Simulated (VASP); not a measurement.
# Ta3Ru2 (Pm) in VASP: single point with PBEsol

Aim: the single point of Ta3Ru2 with PBEsol.

Program: VASP 6.6.1. These are calculated values, not measurements. Logs are shortened: lines on timing, memory, paths and dates and some standing lists are left out, and cuts for length are marked.

### Step 1. The cell of the first run

The structure is monoclinic, space group Pm (No. 6). Conventional cell: a = 3.189 Å, b = 3.189 Å, c = 15.639 Å, α = 90.00°, β = 91.17°, γ = 90.00°. Ta (site symmetry m) has 4 Ru at 2.78 Å and 10 Ta at 2.79 to 3.29 Å within 3.7 Å. Ta (site symmetry m) has 10 Ta at 2.62 to 3.29 Å and 4 Ru at 2.78 Å within 3.5 Å. Ta (site symmetry m) has 8 Ru at 2.71 to 2.72 Å and 6 Ta at 3.05 to 3.19 Å within 3.6 Å. Ta (site symmetry m) has 8 Ru at 2.72 Å and 6 Ta at 3.05 to 3.19 Å within 3.6 Å. Ta (site symmetry m) has 8 Ru at 2.71 to 2.72 Å and 6 Ta at 3.05 to 3.19 Å within 3.6 Å. Ta (site symmetry m) has 12 Ta at 2.62 to 3.19 Å and 2 Ru at 3.26 to 3.28 Å within 3.5 Å. Within 3.6 Å of Ru (site symmetry m) lie 9 Ta at 2.71 to 3.28 Å and 5 Ru at 3.03 to 3.19 Å. Ru (site symmetry m) has 8 Ta at 2.72 Å and 6 Ru at 3.03 to 3.19 Å within 3.6 Å.

### Step 2. Single point, PBEsol (the part above a cut slid along it)

INCAR reads:

```
PREC     = Accurate       # precision mode
ENCUT    = 500            # plane-wave cutoff, eV
EDIFF    = 1E-6           # SCF threshold, eV
ISMEAR   = 0              # smearing method
SIGMA    = 0.15           # smearing width, eV
LREAL    = False          # projectors in reciprocal space
LASPH    = True           # aspherical terms in the spheres
NELM     = 120            # most SCF steps
ALGO     = Normal         # electronic algorithm
ISIF     = 2              # what is computed and relaxed
LWAVE    = False          # write WAVECAR
LCHARG   = False          # write CHGCAR
GGA      = PS             # functional
NBANDS   = 72             # bands
GGA_COMPAT= False
```

KPOINTS reads:

```
regular mesh
0
Gamma
  12 12 3
```

POSCAR reads:

```
Ta3Ru2
1.0
   -3.1889496264      0.0000000000      0.0000000000
    0.0000000000     -3.1889496264      0.0000000000
   -0.3188949626      0.0000000000     15.6359032188
Ta Ru
6 4
Direct
    0.9157193802      0.0000000000      0.8428061979
    0.9947606198      0.0000000000      0.0523938021
    0.9747647578      1.0000000000      0.2523524220
    0.9552400000      1.0000000000      0.4476000000
    0.9357152422      1.0000000000      0.6428475780
    0.4052400000      0.5000000000      0.9476000000
    0.4843631224      0.5000000000      0.1563687761
    0.4649808050      0.5000000000      0.3501919502
    0.4454991950      0.5000000000      0.5450080498
    0.4261168776      0.5000000000      0.7388312239
```

Potentials or basis: VASP PAW PBE potentials, release 64 (Ta_pv, Ru_pv).

Launch:

```bash
$ cat potpaw_PBE.64/Ta_pv/POTCAR potpaw_PBE.64/Ru_pv/POTCAR > POTCAR
$ mpirun -np 1 vasp_std > vasp.out
```

OUTCAR:

```text
PREC = Accurate
   ENCUT = 500
   EDIFF = 1E-6
   ISMEAR = 0
   LREAL = False
   LASPH = True
   NELM = 120
   ISIF = 2
   GGA = PS

 ion  position               nearest neighbor table
   1  0.916  0.000  0.843-  10 2.78  10 2.78  10 2.78  10 2.78   6 2.79   6 2.79   6 2.79   6 2.79
                             5 3.13   2 3.29
   2  0.995  0.000  0.052-   6 2.62   6 2.62   7 2.78   7 2.78   7 2.78   7 2.78   6 2.98   6 2.98
                             3 3.13   1 3.29
   3  0.975  0.000  0.252-   7 2.71   7 2.71   7 2.71   7 2.71   8 2.72   8 2.72   8 2.72   8 2.72
                             4 3.05   2 3.13
   4  0.955  0.000  0.448-   9 2.72   9 2.72   8 2.72   8 2.72   8 2.72   8 2.72   9 2.72   9 2.72
                             3 3.05   5 3.05
   5  0.936  0.000  0.643-  10 2.71  10 2.71  10 2.71  10 2.71   9 2.72   9 2.72   9 2.72   9 2.72
                             4 3.05   1 3.13
   6  0.405  0.500  0.948-   2 2.62   2 2.62   1 2.79   1 2.79   1 2.79   1 2.79   2 2.98   2 2.98
                            10 3.26   7 3.28
   7  0.484  0.500  0.156-   3 2.71   3 2.71   3 2.71   3 2.71   2 2.78   2 2.78   2 2.78   2 2.78
                             8 3.03   6 3.28
   8  0.465  0.500  0.350-   4 2.72   4 2.72   4 2.72   4 2.72   3 2.72   3 2.72   3 2.72   3 2.72
                             7 3.03   9 3.05
   9  0.445  0.500  0.545-   4 2.72   4 2.72   4 2.72   4 2.72   5 2.72   5 2.72   5 2.72   5 2.72
                            10 3.03   8 3.05
  10  0.426  0.500  0.739-   5 2.71   5 2.71   5 2.71   5 2.71   1 2.78   1 2.78   1 2.78   1 2.78
                             9 3.03   6 3.26

  LATTYP: Found a simple monoclinic cell.
 ALAT       =     3.1889496264
 B/A-ratio  =     1.0000000000
 C/A-ratio  =     4.9041711697
 COS(beta)  =    -0.0203908054

  Lattice vectors:

 A1 = (  -3.1889496264,   0.0000000000,   0.0000000000)
 A2 = (   0.0000000000,   3.1889496264,   0.0000000000)
 A3 = (   0.3188949626,   0.0000000000, -15.6359032188)

Analysis of symmetry for initial positions (statically):
=====================================================================
 Subroutine PRICEL returns:
 Original cell was already a primitive cell.

 Routine SETGRP: Setting up the symmetry group for a
 simple monoclinic supercell.

 Subroutine GETGRP returns: Found  2 space group operations
 (whereof  2 operations were pure point group operations)
 out of a pool of  4 trial point group operations.

The static configuration has the point symmetry C_1h.

Analysis of symmetry for dynamics (positions and initial velocities):
=====================================================================
 Subroutine PRICEL returns:
 Original cell was already a primitive cell.

 Routine SETGRP: Setting up the symmetry group for a
 simple monoclinic supercell.

 Subroutine GETGRP returns: Found  2 space group operations
 (whereof  2 operations were pure point group operations)
 out of a pool of  4 trial point group operations.

The dynamic configuration has the point symmetry C_1h.

 Subroutine INISYM returns: Found  2 space group operations
 (whereof  2 operations are pure point group operations),
 and found     1 'primitive' translations

----------------------------------------------------------------------------------------

                                     Primitive cell

  volume of cell :     159.0077

  direct lattice vectors                    reciprocal lattice vectors
    -3.188949626  0.000000000  0.000000000    -0.313582877  0.000000000 -0.006395537
     0.000000000 -3.188949626  0.000000000     0.000000000 -0.313582877  0.000000000
    -0.318894963  0.000000000 15.635903219     0.000000000  0.000000000  0.063955372

  length of vectors
     3.188949626  3.188949626 15.639154819     0.313648089  0.313582877  0.063955372

  position of ions in fractional coordinates (direct lattice)
     0.915719380  0.000000000  0.842806198
     0.994760620  0.000000000  0.052393802
     0.974764758  0.000000000  0.252352422
     0.955240000  0.000000000  0.447600000
     0.935715242  0.000000000  0.642847578
     0.405240000  0.500000000  0.947600000
     0.484363122  0.500000000  0.156368776
     0.464980805  0.500000000  0.350191950
     0.445499195  0.500000000  0.545008050
     0.426116878  0.500000000  0.738831224

  ion indices of the primitive-cell ions
   primitive index   ion index
                 1           1
                 2           2
                 3           3
                 4           4
                 5           5
                 6           6
                 7           7
                 8           8
                 9           9
                10          10

----------------------------------------------------------------------------------------

 KPOINTS: regular mesh

Automatic generation of k-mesh.
 Grid dimensions read from file:
 generate k-points for:   12   12    3

 Generating k-lattice:

  Cartesian coordinates                     Fractional coordinates (reciprocal lattice)
    -0.026131906  0.000000000 -0.000532961     0.083333333  0.000000000  0.000000000
     0.000000000 -0.026131906  0.000000000     0.000000000  0.083333333  0.000000000
     0.000000000  0.000000000  0.021318457     0.000000000  0.000000000  0.333333333

  Length of vectors
     0.026137341  0.026131906  0.021318457

  Shift w.r.t. Gamma in fractional coordinates (k-lattice)
     0.000000000  0.000000000  0.000000000

 Subroutine IBZKPT returns following result:
 ===========================================

 Found    133 irreducible k-points:

 Following reciprocal coordinates:
            Coordinates               Weight
  0.000000  0.000000  0.000000      1.000000
  0.083333  0.000000  0.000000      2.000000
  0.166667  0.000000  0.000000      2.000000
  0.250000  0.000000 -0.000000      2.000000
  0.333333  0.000000  0.000000      2.000000
  0.416667  0.000000  0.000000      2.000000
[... 16 lines left out ...]
  0.083333  0.250000  0.000000      4.000000
  0.166667  0.250000  0.000000      4.000000
 [... further k-points ...]
   k-points           NKPTS =    133   k-points in BZ     NKDIM =    133   number of bands    NBANDS=     72
   number of dos      NEDOS =    301   number of ions     NIONS =     10
   total plane-waves  NPLWV =  69120
   dimension x,y,z NGX =    24 NGY =   24 NGZ =  120
   dimension x,y,z NGXF=    48 NGYF=   48 NGZF=  240
   ions per type =               6   4
   NGX,Y,Z   is equivalent  to a cutoff of  12.51, 12.51, 12.76 a.u.
   NGXF,Y,Z  is equivalent  to a cutoff of  25.02, 25.02, 25.51 a.u.
 SYSTEM =  unknown system
   PREC   = accura    normal or accurate (medium, high low for compatibility)
   ISTART =      0    job   : 0-new  1-cont  2-samecut
   ICHARG =      2    charge: 1-file 2-atom 10-const
   ISPIN  =      1    spin polarized calculation?
   LNONCOLLINEAR =      F non collinear calculations
   LSORBIT =      F    spin-orbit coupling
   LASPH  =      T    aspherical Exc in radial PAW
   ENCUT  =  500.0 eV  36.75 Ry    6.06 a.u.   5.81  5.81 28.51*2*pi/ulx,y,z
   NELM   =    120;   NELMIN=  2; NELMDL= -5     # of ELM steps
   EDIFF  = 0.1E-05   stopping-criterion for ELM
   LREAL  =      F    real-space projection
   EDIFFG = 0.1E-04   stopping-criterion for IOM
   NSW    =      0    number of steps for IOM
   IBRION =     -1    ionic relax: 0-MD 1-quasi-New 2-CG
   NFREE  =      0    steps in history (QN), initial steepest desc. (CG)
   ISIF   =      2    stress and relaxation
   ISYM   =      2    0-nonsym 1-usesym 2-fastsym
   POTIM  = 0.5000    time-step for ionic-motion
   TEBEG  =    0.0;   TEEND  =   0.0 temperature during run
   PSTRESS=    0.0 pullay stress
   NELECT =     122.0000    total number of electrons
   NUPDOWN=      -1.0000    fix difference up-down
   EMIN   =  10.00;   EMAX   =-10.00  energy-range for DOS
   EFERMI =   0.00;   METHOD = LEGACY
   ISMEAR =     0;   SIGMA  =   0.15  broadening in eV -4-tet -1-fermi 0-gaus
   EFERMI_NEDOS =   21; number of points for ismear=-14 and -15
   IALGO  =     38    algorithm
   IMIX   =      4    mixing-type and parameters
     AMIX     =   0.40;   BMIX     =  1.00
     AMIX_MAG =   1.60;   BMIX_MAG =  1.00
  volume/ion in A,a.u.               =      15.90       107.30
  Fermi-wavevector in a.u.,A,eV,Ry     =   1.498725  2.832180 30.561097  2.246177
  Thomas-Fermi vector in A             =   2.610447
   LORBIT       =      0    0 simple, 1 ext, 2 COOP (PROOUT), +10 PAW based schemes
   GGA     = PS    functional components
   LHFCALC =     F    Hartree Fock is set to
   AEXX    =    0.0000 exact exchange contribution
   IVDW    =     0    specifies the selected vdW correction
   LEPSILON=     F    determine dielectric tensor
   LRPA    =     F    only Hartree local field effects (RPA)
 non-spin polarized calculation
 Gauss-broadening in eV      SIGMA  =   0.15
  energy-cutoff  :      500.00
  volume of cell :      159.01
 maximum number of plane-waves:      4090
   NGX = 11   NGY = 11   NGZ = 57

 number of electron     121.9999986 magnetization

 Free energy of the ion-electron system (eV)
  ---------------------------------------------------
  ext. energy  EPLUGINS =         0.00000000
  ---------------------------------------------------
  free energy    TOTEN  =      -118.34952859 eV

  energy without entropy =     -118.24339700  energy(sigma->0) =     -118.29646279

 E-fermi :   8.7528     XC(G=0): -13.3660

 val. band max:        8.7524443228   @ k =   0.0000   0.2500   0.0000
 cond. band min:       8.7534383697   @ k =   0.1667   0.5000   0.3333
 fundamental gap:      0.0009940469
 Fermi energy:         8.7528021723

 k-point     1 :       0.0000    0.0000    0.0000
  band No.  band energies     occupation
      1     -34.4765      2.00000
      2     -34.4049      2.00000
      3     -34.3954      2.00000
      4     -34.3951      2.00000
      5     -34.3815      2.00000
      6     -34.3812      2.00000
[... 64 lines left out ...]
     71      10.3834      0.00000
     72      10.3913      0.00000
[... 1723 lines left out ...]
     71      10.2183      0.00000
     72      10.3045      0.00000

 [... further k-points ...]
[... 5 lines left out ...]
  --------------------------------------------------------------------------------------
  -------------------------------------------------------------------------------------
  Total       -0.2267090      1.2139686      1.2718782      0.0000000      0.0000000      2.3801093
  in kB       -2.2843412     12.2320638     12.8155666      0.0000000      0.0000000     23.9822092
  external PRESSURE =       7.5877630 kB  Pullay stress =       0.0000000 kB

 VOLUME and BASIS-vectors are now :
 -----------------------------------------------------------------------------
  energy-cutoff  :      500.00
  volume of cell :      159.01
      direct lattice vectors                 reciprocal lattice vectors
    -3.188949626  0.000000000  0.000000000    -0.313582877  0.000000000 -0.006395537
     0.000000000 -3.188949626  0.000000000     0.000000000 -0.313582877  0.000000000
    -0.318894963  0.000000000 15.635903219     0.000000000  0.000000000  0.063955372

 POSITION                                       TOTAL-FORCE (eV/Angst)
 -----------------------------------------------------------------------------------
     -3.18895      0.00000     13.17804         0.301199      0.000000     -0.053210
     -3.18895      0.00000      0.81922         1.653904      0.000000      0.562778
     -3.18895      0.00000      3.94576        -0.035637      0.000000     -0.032430
     -3.18895      0.00000      6.99863         0.012138      0.000000     -0.006683
     -3.18895      0.00000     10.05150         0.020514      0.000000      0.004491
     -1.59447     -1.59447     14.81658        -2.033875      0.000000     -0.572114
     -1.59447     -1.59447      2.44497         0.144384      0.000000      0.040050
     -1.59447     -1.59447      5.47557        -0.031163      0.000000      0.009166
     -1.59447     -1.59447      8.52169        -0.014527      0.000000     -0.012954
     -1.59447     -1.59447     11.55229        -0.016937      0.000000      0.060905
 -----------------------------------------------------------------------------------
    total drift:                                0.000459     -0.000000     -0.000247

  FREE ENERGIE OF THE ION-ELECTRON SYSTEM (eV)
  ---------------------------------------------------
  free  energy   TOTEN  =      -118.3495285880 eV

  energy  without entropy=     -118.2433969980  energy(sigma->0) =     -118.29646279
```

Wall time 24 min (1 thread of Intel Xeon 6975P-C (Granite Rapids), shared host); peak memory 0.99 GiB.

Results:

| Quantity | Value |
| --- | --- |
| Free energy | -118.3495 eV |
| Pressure | 0.8 GPa |
| Largest force | 2.113 eV/Å |
| Band gap on the k mesh | zero (bands 61 and 62 overlap by 0.58 eV) |

Forces on the atoms (eV/Å):
```
Ta   0.301  0.000 -0.053
Ta   1.654  0.000  0.563
Ta  -0.036  0.000 -0.032
Ta   0.012  0.000 -0.007
Ta   0.021  0.000  0.004
Ta  -2.034  0.000 -0.572
Ru   0.144  0.000  0.040
Ru  -0.031  0.000  0.009
Ru  -0.015  0.000 -0.013
Ru  -0.017  0.000  0.061
```

Levels at points of the mesh, in eV from the Fermi level:
```
           k point  band 58  band 59  band 60  band 61  band 62  band 63  band 64  band 65
(0.00, 0.00, 0.00)    -1.54    -1.41    -0.25    -0.14     0.26     0.33     0.50     0.59
(0.50, 0.00, 0.00)    -0.39    -0.24    -0.12    -0.07     0.00     0.03     0.11     0.17
(0.00, 0.50, 0.00)    -0.36    -0.24    -0.06    -0.03     0.02     0.08     0.16     0.23
(0.50, 0.50, 0.00)    -0.51    -0.46    -0.40    -0.29    -0.26    -0.18    -0.06     0.08
```

Caveat: the cell differs from its parent crystal (the part above a cut slid along it); the PAW data sets were made with another functional, which shifts forces and pressure a little; spin-orbit coupling is left out, which moves the levels of the heavy elements.
